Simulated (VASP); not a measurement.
# Pb (Fm-3m) in VASP: notebook, part 2 of 2

VASP 6.6.1. Earlier steps stand in the parts before.

## (3) Single point, PBE

File INCAR:

```
PREC = Accurate
ENCUT = 520
EDIFF = 1E-6
ISMEAR = -1
SIGMA = 0.08
LREAL = F
LASPH = T
NELM = 100
ALGO = Normal
ISIF = 2
LWAVE = F
LCHARG = T
GGA = PE
LELF = T
LVHAR = T
NBANDS = 66
```

File KPOINTS:

```
regular mesh
0
Gamma
  6 6 6
```

File POSCAR:

```
Pb
1.0
    4.9505000000      4.9505000000      0.0000000000
    0.0000000000      4.9505000000      4.9505000000
    4.9505000000      0.0000000000      4.9505000000
Pb
8
Direct
    0.0000000000      0.0000000000      0.0000000000
    0.5000000000      0.0000000000      0.0000000000
    0.0000000000      0.0000000000      0.5000000000
    0.5000000000      0.0000000000      0.5000000000
    0.0000000000      0.5000000000      0.0000000000
    0.5000000000      0.5000000000      0.0000000000
    0.0000000000      0.5000000000      0.5000000000
    0.5000000000      0.5000000000      0.5000000000
```

Potentials or basis: VASP PAW PBE potentials, release 64 (Pb_d).

Started as:

```sh
cat potpaw_PBE.64/Pb_d/POTCAR > POTCAR
mpirun -np 1 vasp_std > vasp.out
```

OUTCAR:

```text
PREC = Accurate
   ENCUT = 520
   EDIFF = 1E-6
   ISMEAR = -1
   LREAL = F
   LASPH = T
   NELM = 100
   ISIF = 2
   GGA = PE

 ion  position               nearest neighbor table
   1  0.000  0.000  0.000-   2 3.50   3 3.50   5 3.50   3 3.50   4 3.50   7 3.50   5 3.50   6 3.50
                             7 3.50   2 3.50   4 3.50   6 3.50
   2  0.500  0.000  0.000-   1 3.50   4 3.50   6 3.50   3 3.50   4 3.50   8 3.50   5 3.50   6 3.50
                             8 3.50   1 3.50   3 3.50   5 3.50
   3  0.000  0.000  0.500-   1 3.50   4 3.50   7 3.50   1 3.50   2 3.50   5 3.50   5 3.50   7 3.50
                             8 3.50   2 3.50   4 3.50   8 3.50
   4  0.500  0.000  0.500-   2 3.50   3 3.50   8 3.50   1 3.50   2 3.50   6 3.50   6 3.50   7 3.50
                             8 3.50   1 3.50   3 3.50   7 3.50
   5  0.000  0.500  0.000-   1 3.50   6 3.50   7 3.50   3 3.50   7 3.50   8 3.50   1 3.50   2 3.50
                             3 3.50   2 3.50   6 3.50   8 3.50
   6  0.500  0.500  0.000-   2 3.50   5 3.50   8 3.50   4 3.50   7 3.50   8 3.50   1 3.50   2 3.50
                             4 3.50   1 3.50   5 3.50   7 3.50
   7  0.000  0.500  0.500-   3 3.50   5 3.50   8 3.50   1 3.50   5 3.50   6 3.50   1 3.50   3 3.50
                             4 3.50   4 3.50   6 3.50   8 3.50
   8  0.500  0.500  0.500-   4 3.50   6 3.50   7 3.50   2 3.50   5 3.50   6 3.50   2 3.50   3 3.50
                             4 3.50   3 3.50   5 3.50   7 3.50
[... 6 lines left out ...]
 A1 = (   4.9505000000,   4.9505000000,   0.0000000000)
 A2 = (   0.0000000000,   4.9505000000,   4.9505000000)
 A3 = (   4.9505000000,   0.0000000000,   4.9505000000)

Analysis of symmetry for initial positions (statically):
=====================================================================
 Subroutine PRICEL returns following result:

  LATTYP: Found a face centered cubic cell.
 ALAT       =     4.9505000000

  Lattice vectors:

 A1 = (   2.4752500000,   2.4752500000,   0.0000000000)
 A2 = (   0.0000000000,   2.4752500000,   2.4752500000)
 A3 = (   2.4752500000,   0.0000000000,   2.4752500000)

[... 146 lines left out ...]
   LORBIT       =      0    0 simple, 1 ext, 2 COOP (PROOUT), +10 PAW based schemes
   GGA     = PE    functional components
   LHFCALC =     F    Hartree Fock is set to
   AEXX    =    0.0000 exact exchange contribution
   IVDW    =     0    specifies the selected vdW correction
   LEPSILON=     F    determine dielectric tensor
   LRPA    =     F    only Hartree local field effects (RPA)
 non-spin polarized calculation
  energy-cutoff  :      520.00
  volume of cell :      242.65
 maximum number of plane-waves:      6574
 NGX is ok and might be reduce to    54
   NGX = 25   NGY = 25   NGZ = 25

 number of electron     111.9999978 magnetization

 Free energy of the ion-electron system (eV)
  ---------------------------------------------------
  ext. energy  EPLUGINS =         0.00000000
  ---------------------------------------------------
  free energy    TOTEN  =       -28.38252134 eV

  energy without entropy =      -28.23660305  energy(sigma->0) =      -28.30956220

 E-fermi :   7.3196     XC(G=0): -10.1822

 val. band max:        7.3136217269   @ k =   0.5000   0.1667   0.0000
 cond. band min:       7.3833383646   @ k =   0.3333   0.1667   0.0000
 fundamental gap:      0.0697166377
 Fermi energy:         7.3196482517

 k-point     1 :       0.0000    0.0000    0.0000
  band No.  band energies     occupation
      1      -9.9517      2.00000
      2      -9.9517      2.00000
      3      -9.9517      2.00000
      4      -9.8629      2.00000
      5      -9.8629      2.00000
      6      -9.8629      2.00000
[... 1093 lines left out ...]
     65      10.4142      0.00000
     66      10.4145      0.00000

------------------------ aborting loop because EDIFF is reached ----------------------------------------

  FORCE on cell =-STRESS in cart. coord.  units (eV):
  Direction    XX          YY          ZZ          XY          YZ          ZX
  --------------------------------------------------------------------------------------
  -------------------------------------------------------------------------------------
  Total        3.8975252      3.8975252      3.8975252      0.0000000     -0.0000000      0.0000000
  in kB       25.7348906     25.7348906     25.7348906      0.0000000     -0.0000000      0.0000000
  external PRESSURE =      25.7348906 kB  Pullay stress =       0.0000000 kB

 VOLUME and BASIS-vectors are now :
 -----------------------------------------------------------------------------
  energy-cutoff  :      520.00
  volume of cell :      242.65
      direct lattice vectors                 reciprocal lattice vectors
     4.950500000  4.950500000  0.000000000     0.100999899  0.100999899 -0.100999899
     0.000000000  4.950500000  4.950500000    -0.100999899  0.100999899  0.100999899
     4.950500000  0.000000000  4.950500000     0.100999899 -0.100999899  0.100999899

 POSITION                                       TOTAL-FORCE (eV/Angst)
 -----------------------------------------------------------------------------------
      0.00000      0.00000      0.00000         0.000000      0.000000      0.000000
      2.47525      2.47525      0.00000        -0.000000      0.000000     -0.000000
      2.47525      0.00000      2.47525         0.000000      0.000000     -0.000000
      4.95050      2.47525      2.47525         0.000000      0.000000      0.000000
      0.00000      2.47525      2.47525         0.000000     -0.000000     -0.000000
      2.47525      4.95050      2.47525         0.000000     -0.000000      0.000000
      2.47525      2.47525      4.95050         0.000000     -0.000000     -0.000000
      4.95050      4.95050      4.95050        -0.000000      0.000000      0.000000
 -----------------------------------------------------------------------------------
    total drift:                                0.000000     -0.000000     -0.000000

  FREE ENERGIE OF THE ION-ELECTRON SYSTEM (eV)
  ---------------------------------------------------
  free  energy   TOTEN  =       -28.3825213411 eV

  energy  without entropy=      -28.2366030540  energy(sigma->0) =      -28.30956220
```

stdout:

```text
POSCAR found type information on POSCAR Pb
 POSCAR found :  1 types and       8 ions
 scaLAPACK will be used
 LDA part: xc-table for (Slater+PW92), standard interpolation
 POSCAR, INCAR and KPOINTS ok, starting setup
 FFT: planning ... GRIDC
 FFT: planning ... GRID_SOFT
 FFT: planning ... GRID
 WAVECAR not read
 entering main loop
```

Wall time 3.3 min (1 thread of AMD EPYC 9R45 (Zen 5), shared host); peak memory 0.45 GiB.

What came out:

```
Free energy            : -28.3825 eV
Pressure               : 2.6 GPa
Band gap on the k mesh : zero (bands 56 and 57 overlap by 2.07 eV)
```

Caveat: spin-orbit coupling is left out, which moves the levels of the heavy elements.
